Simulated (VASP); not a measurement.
# ScGa3 (Pm-3m) in VASP: notebook

ScGa3 is run at these levels: PBEsol; tasks: single point, relaxation of volume and atoms at fixed shape.

Everything below comes from runs of VASP 6.6.1. Logs are shortened: lines on timing, memory, paths and dates and some standing lists are left out, and cuts for length are marked.

## (1) The cell of the first run

It takes space group Pm-3m (No. 221, cubic). The conventional cell has a = 4.071 Å, b = 4.071 Å, c = 4.071 Å, α = 90.00°, β = 90.00°, γ = 90.00°. Sc (site symmetry m-3m) has 12 Ga at 2.88 Å within 3.8 Å. Within 3.8 Å of Ga (site symmetry 4/mmm) lie 4 Sc at 2.88 Å and 8 Ga at 2.88 Å.

## (2) Single point, PBEsol

The input, INCAR:

```
ALGO = Normal
EDIFF = 1E-6
ENCUT = 500
GGA = PS
GGA_COMPAT = False
ISIF = 2
ISMEAR = -1
LASPH = True
LCHARG = False
LREAL = False
LWAVE = False
NBANDS = 33
NELM = 120
PREC = Accurate
SIGMA = 0.05
```

The input, KPOINTS:

```
k-points
0
Gamma
  4 4 4
```

The input, POSCAR:

```
ScGa3
1.0
    4.0709632992      0.0000000000      0.0000000000
    0.0000000000      4.0709632992      0.0000000000
    0.0000000000      0.0000000000      4.0709632992
Sc Ga
1 3
Direct
    0.0000000000      0.0000000000      0.0000000000
    0.0000000000      0.5000000000      0.5000000000
    0.5000000000      0.0000000000      0.5000000000
    0.5000000000      0.5000000000      0.0000000000
```

Potentials or basis: VASP PAW PBE potentials, release 64 (Sc_sv, Ga_d).

Run with:

```sh
cat potpaw_PBE.64/Sc_sv/POTCAR potpaw_PBE.64/Ga_d/POTCAR > POTCAR
mpirun -np 1 vasp_std > vasp.out
```

OUTCAR:

```text
EDIFF = 1E-6
   ENCUT = 500
   GGA = PS
   ISIF = 2
   ISMEAR = -1
   LASPH = True
   LREAL = False
   NELM = 120
   PREC = Accurate

 ion  position               nearest neighbor table
   1  0.000  0.000  0.000-   2 2.88   3 2.88   4 2.88   2 2.88   3 2.88   2 2.88   4 2.88   2 2.88
                             3 2.88   4 2.88   3 2.88   4 2.88
   2  0.000  0.500  0.500-   1 2.88   3 2.88   4 2.88   1 2.88   4 2.88   1 2.88   3 2.88   1 2.88
                             3 2.88   4 2.88   4 2.88   3 2.88
   3  0.500  0.000  0.500-   1 2.88   2 2.88   4 2.88   1 2.88   4 2.88   2 2.88   4 2.88   4 2.88
                             1 2.88   2 2.88   1 2.88   2 2.88
   4  0.500  0.500  0.000-   1 2.88   2 2.88   3 2.88   2 2.88   3 2.88   1 2.88   3 2.88   3 2.88
                             1 2.88   2 2.88   2 2.88   1 2.88

  LATTYP: Found a simple cubic cell.
 ALAT       =     4.0709632992

  Lattice vectors:

 A1 = (   4.0709632992,   0.0000000000,   0.0000000000)
 A2 = (   0.0000000000,   4.0709632992,   0.0000000000)
 A3 = (   0.0000000000,   0.0000000000,   4.0709632992)

Analysis of symmetry for initial positions (statically):
=====================================================================
 Subroutine PRICEL returns:
 Original cell was already a primitive cell.

 Routine SETGRP: Setting up the symmetry group for a
 simple cubic supercell.

 Subroutine GETGRP returns: Found 48 space group operations
 (whereof 48 operations were pure point group operations)
 out of a pool of 48 trial point group operations.

The static configuration has the point symmetry O_h .

Analysis of symmetry for dynamics (positions and initial velocities):
=====================================================================
 Subroutine PRICEL returns:
 Original cell was already a primitive cell.

 Routine SETGRP: Setting up the symmetry group for a
 simple cubic supercell.

 Subroutine GETGRP returns: Found 48 space group operations
 (whereof 48 operations were pure point group operations)
 out of a pool of 48 trial point group operations.

The dynamic configuration has the point symmetry O_h .

 Subroutine INISYM returns: Found 48 space group operations
 (whereof 48 operations are pure point group operations),
 and found     1 'primitive' translations

----------------------------------------------------------------------------------------

                                     Primitive cell

  volume of cell :      67.4670

  direct lattice vectors                    reciprocal lattice vectors
     4.070963299  0.000000000  0.000000000     0.245642106  0.000000000  0.000000000
     0.000000000  4.070963299  0.000000000     0.000000000  0.245642106  0.000000000
     0.000000000  0.000000000  4.070963299     0.000000000  0.000000000  0.245642106

  length of vectors
     4.070963299  4.070963299  4.070963299     0.245642106  0.245642106  0.245642106

  position of ions in fractional coordinates (direct lattice)
     0.000000000  0.000000000  0.000000000
     0.000000000  0.500000000  0.500000000
     0.500000000  0.000000000  0.500000000
     0.500000000  0.500000000  0.000000000

  ion indices of the primitive-cell ions
   primitive index   ion index
                 1           1
                 2           2
                 3           3
                 4           4

----------------------------------------------------------------------------------------

 KPOINTS: k-points

Automatic generation of k-mesh.
 Grid dimensions read from file:
 generate k-points for:    4    4    4

 Generating k-lattice:

  Cartesian coordinates                     Fractional coordinates (reciprocal lattice)
     0.061410527  0.000000000  0.000000000     0.250000000  0.000000000  0.000000000
     0.000000000  0.061410527  0.000000000     0.000000000  0.250000000  0.000000000
     0.000000000  0.000000000  0.061410527     0.000000000  0.000000000  0.250000000

  Length of vectors
     0.061410527  0.061410527  0.061410527

  Shift w.r.t. Gamma in fractional coordinates (k-lattice)
     0.000000000  0.000000000  0.000000000

 Subroutine IBZKPT returns following result:
 ===========================================

 Found     10 irreducible k-points:

 Following reciprocal coordinates:
            Coordinates               Weight
  0.000000  0.000000  0.000000      1.000000
  0.250000  0.000000  0.000000      6.000000
  0.500000  0.000000  0.000000      3.000000
  0.250000  0.250000  0.000000     12.000000
  0.500000  0.250000  0.000000     12.000000
  0.500000  0.500000  0.000000      3.000000
  0.250000  0.250000  0.250000      8.000000
  0.500000  0.250000  0.250000     12.000000
  0.500000  0.500000  0.250000      6.000000
  0.500000  0.500000  0.500000      1.000000
   k-points           NKPTS =     10   k-points in BZ     NKDIM =     10   number of bands    NBANDS=     33
   number of dos      NEDOS =    301   number of ions     NIONS =      4
   total plane-waves  NPLWV =  27000
   dimension x,y,z NGX =    30 NGY =   30 NGZ =   30
   dimension x,y,z NGXF=    60 NGYF=   60 NGZF=   60
   ions per type =               1   3
   NGX,Y,Z   is equivalent  to a cutoff of  12.25, 12.25, 12.25 a.u.
   NGXF,Y,Z  is equivalent  to a cutoff of  24.50, 24.50, 24.50 a.u.
 SYSTEM =  unknown system
   PREC   = accura    normal or accurate (medium, high low for compatibility)
   ISTART =      0    job   : 0-new  1-cont  2-samecut
   ICHARG =      2    charge: 1-file 2-atom 10-const
   ISPIN  =      1    spin polarized calculation?
   LNONCOLLINEAR =      F non collinear calculations
   LSORBIT =      F    spin-orbit coupling
   LASPH  =      T    aspherical Exc in radial PAW
   ENCUT  =  500.0 eV  36.75 Ry    6.06 a.u.   7.42  7.42  7.42*2*pi/ulx,y,z
   NELM   =    120;   NELMIN=  2; NELMDL= -5     # of ELM steps
   EDIFF  = 0.1E-05   stopping-criterion for ELM
   LREAL  =      F    real-space projection
   EDIFFG = 0.1E-04   stopping-criterion for IOM
   NSW    =      0    number of steps for IOM
   IBRION =     -1    ionic relax: 0-MD 1-quasi-New 2-CG
   NFREE  =      0    steps in history (QN), initial steepest desc. (CG)
   ISIF   =      2    stress and relaxation
   ISYM   =      2    0-nonsym 1-usesym 2-fastsym
   POTIM  = 0.5000    time-step for ionic-motion
   TEBEG  =    0.0;   TEEND  =   0.0 temperature during run
   PSTRESS=    0.0 pullay stress
   NELECT =      50.0000    total number of electrons
   NUPDOWN=      -1.0000    fix difference up-down
   EMIN   =  10.00;   EMAX   =-10.00  energy-range for DOS
   EFERMI =   0.00;   METHOD = LEGACY
   ISMEAR =    -1;   SIGMA  =   0.05  broadening in eV -4-tet -1-fermi 0-gaus
   EFERMI_NEDOS =   21; number of points for ismear=-14 and -15
   IALGO  =     38    algorithm
   IMIX   =      4    mixing-type and parameters
     AMIX     =   0.40;   BMIX     =  1.00
     AMIX_MAG =   1.60;   BMIX_MAG =  1.00
  volume/ion in A,a.u.               =      16.87       113.82
  Fermi-wavevector in a.u.,A,eV,Ry     =   1.481498  2.799625 29.862549  2.194835
  Thomas-Fermi vector in A             =   2.595401
   LORBIT       =      0    0 simple, 1 ext, 2 COOP (PROOUT), +10 PAW based schemes
   GGA     = PS    functional components
   LHFCALC =     F    Hartree Fock is set to
   AEXX    =    0.0000 exact exchange contribution
   IVDW    =     0    specifies the selected vdW correction
   LEPSILON=     F    determine dielectric tensor
   LRPA    =     F    only Hartree local field effects (RPA)
 non-spin polarized calculation
  energy-cutoff  :      500.00
  volume of cell :       67.47
 maximum number of plane-waves:      1747
 NGX is ok and might be reduce to    30
   NGX = 15   NGY = 15   NGZ = 15

 number of electron      50.0000078 magnetization

 Free energy of the ion-electron system (eV)
  ---------------------------------------------------
  ext. energy  EPLUGINS =         0.00000000
  ---------------------------------------------------
  free energy    TOTEN  =       -18.88253190 eV

  energy without entropy =      -18.86020842  energy(sigma->0) =      -18.87137016

 E-fermi :   6.4973     XC(G=0): -11.7143

 val. band max:        6.3885492051   @ k =   0.2500   0.0000   0.0000
 cond. band min:       6.5288516992   @ k =   0.5000   0.2500   0.0000
 fundamental gap:      0.1403024940
 Fermi energy:         6.4972940612

 k-point     1 :       0.0000    0.0000    0.0000
  band No.  band energies     occupation
      1     -42.6965      2.00000
      2     -21.4674      2.00000
      3     -21.4674      2.00000
      4     -21.4674      2.00000
      5      -8.6162      2.00000
      6      -8.5885      2.00000
[... 25 lines left out ...]
     32      11.5135      0.00000
     33      11.5135      0.00000

 k-point     2 :       0.2500    0.0000    0.0000
  band No.  band energies     occupation
      1     -42.6958      2.00000
      2     -21.4852      2.00000
      3     -21.4668      2.00000
      4     -21.4668      2.00000
      5      -8.5737      2.00000
      6      -8.5644      2.00000
[... 25 lines left out ...]
     32      11.5206      0.00000
     33      11.8008      0.00000

 k-point     3 :       0.5000    0.0000    0.0000
  band No.  band energies     occupation
      1     -42.6950      2.00000
      2     -21.5029      2.00000
      3     -21.4661      2.00000
      4     -21.4661      2.00000
      5      -8.5570      2.00000
      6      -8.4930      2.00000
[... 25 lines left out ...]
     32      10.4376      0.00000
     33      10.6883      0.00000

 k-point     4 :       0.2500    0.2500    0.0000
  band No.  band energies     occupation
      1     -42.6951      2.00000
      2     -21.4845      2.00000
      3     -21.4823      2.00000
      4     -21.4661      2.00000
      5      -8.5362      2.00000
      6      -8.5344      2.00000
[... 25 lines left out ...]
     32      11.6568      0.00000
     33      12.5099      0.00000

 k-point     5 :       0.5000    0.2500    0.0000
  band No.  band energies     occupation
      1     -42.6944      2.00000
      2     -21.5000      2.00000
      3     -21.4817      2.00000
      4     -21.4654      2.00000
      5      -8.5096      2.00000
      6      -8.4692      2.00000
[... 25 lines left out ...]
     32      11.4216      0.00000
     33      12.5845      0.00000

 k-point     6 :       0.5000    0.5000    0.0000
  band No.  band energies     occupation
      1     -42.6937      2.00000
      2     -21.4972      2.00000
      3     -21.4972      2.00000
      4     -21.4647      2.00000
      5      -8.4625      2.00000
      6      -8.4625      2.00000
[... 25 lines left out ...]
     32      10.6915      0.00000
     33      12.9138      0.00000

 k-point     7 :       0.2500    0.2500    0.2500
  band No.  band energies     occupation
      1     -42.6944      2.00000
      2     -21.4838      2.00000
      3     -21.4806      2.00000
      4     -21.4806      2.00000
      5      -8.5462      2.00000
      6      -8.4868      2.00000
[... 25 lines left out ...]
     32      12.2443      0.00000
     33      12.2443      0.00000

 k-point     8 :       0.5000    0.2500    0.2500
  band No.  band energies     occupation
      1     -42.6937      2.00000
      2     -21.4972      2.00000
      3     -21.4809      2.00000
      4     -21.4788      2.00000
      5      -8.5143      2.00000
      6      -8.4598      2.00000
[... 25 lines left out ...]
     32      12.0355      0.00000
     33      12.5197      0.00000

 k-point     9 :       0.5000    0.5000    0.2500
  band No.  band energies     occupation
      1     -42.6931      2.00000
      2     -21.4943      2.00000
      3     -21.4943      2.00000
      4     -21.4781      2.00000
      5      -8.4801      2.00000
      6      -8.4801      2.00000
[... 25 lines left out ...]
     32      10.7023      0.00000
     33      13.6044      0.00000

 k-point    10 :       0.5000    0.5000    0.5000
  band No.  band energies     occupation
      1     -42.6925      2.00000
      2     -21.4915      2.00000
      3     -21.4915      2.00000
      4     -21.4915      2.00000
      5      -8.5106      2.00000
      6      -8.5106      2.00000
[... 25 lines left out ...]
     32      10.1411      0.00000
     33      17.0909      0.00000

------------------------ aborting loop because EDIFF is reached ----------------------------------------

  FORCE on cell =-STRESS in cart. coord.  units (eV):
  Direction    XX          YY          ZZ          XY          YZ          ZX
  --------------------------------------------------------------------------------------
  -------------------------------------------------------------------------------------
  Total        0.0640040      0.0640040      0.0640040      0.0000000      0.0000000     -0.0000000
  in kB        1.5199385      1.5199385      1.5199385      0.0000000      0.0000000     -0.0000000
  external PRESSURE =       1.5199385 kB  Pullay stress =       0.0000000 kB

 VOLUME and BASIS-vectors are now :
 -----------------------------------------------------------------------------
  energy-cutoff  :      500.00
  volume of cell :       67.47
      direct lattice vectors                 reciprocal lattice vectors
     4.070963299  0.000000000  0.000000000     0.245642106  0.000000000  0.000000000
     0.000000000  4.070963299  0.000000000     0.000000000  0.245642106  0.000000000
     0.000000000  0.000000000  4.070963299     0.000000000  0.000000000  0.245642106

 POSITION                                       TOTAL-FORCE (eV/Angst)
 -----------------------------------------------------------------------------------
      0.00000      0.00000      0.00000         0.000000      0.000000      0.000000
      0.00000      2.03548      2.03548         0.000000      0.000000      0.000000
      2.03548      0.00000      2.03548         0.000000      0.000000      0.000000
      2.03548      2.03548      0.00000         0.000000      0.000000      0.000000
 -----------------------------------------------------------------------------------
    total drift:                                0.000000      0.000000     -0.000000

  FREE ENERGIE OF THE ION-ELECTRON SYSTEM (eV)
  ---------------------------------------------------
  free  energy   TOTEN  =       -18.8825318997 eV

  energy  without entropy=      -18.8602084180  energy(sigma->0) =      -18.87137016
```

Run time: 13 s. Hardware: 1 thread of Intel Xeon 6975P-C (Granite Rapids), shared host; peak memory 0.16 GiB.

Results:

* Free energy: -18.8825 eV
* Pressure: 0.2 GPa
* Band gap on the k mesh: zero (band 25 reaches 6.53 eV, above the bottom of band 26 at 3.36 eV)

Levels at points of the mesh, in eV from the Fermi level:
| k point | band 23 | band 24 | band 25 | band 26 | band 27 | band 28 |
| --- | --- | --- | --- | --- | --- | --- |
| (0.00, 0.00, 0.00) | -2.02 | -2.02 | -2.02 | 1.65 | 1.65 | 1.65 |
| (0.50, 0.00, 0.00) | -1.75 | -1.30 | -1.19 | 1.45 | 1.45 | 1.76 |
| (0.50, 0.50, 0.00) | -4.47 | -0.52 | -0.52 | 1.34 | 2.01 | 2.20 |
| (0.50, 0.50, 0.50) | -4.62 | -3.14 | -3.14 | -3.14 | 2.31 | 2.45 |

Caveat: the k points lie up to 0.39 Å⁻¹ apart; the PAW data sets were made with another functional, which shifts forces and pressure a little.

(Continued in part 2 of 2.)
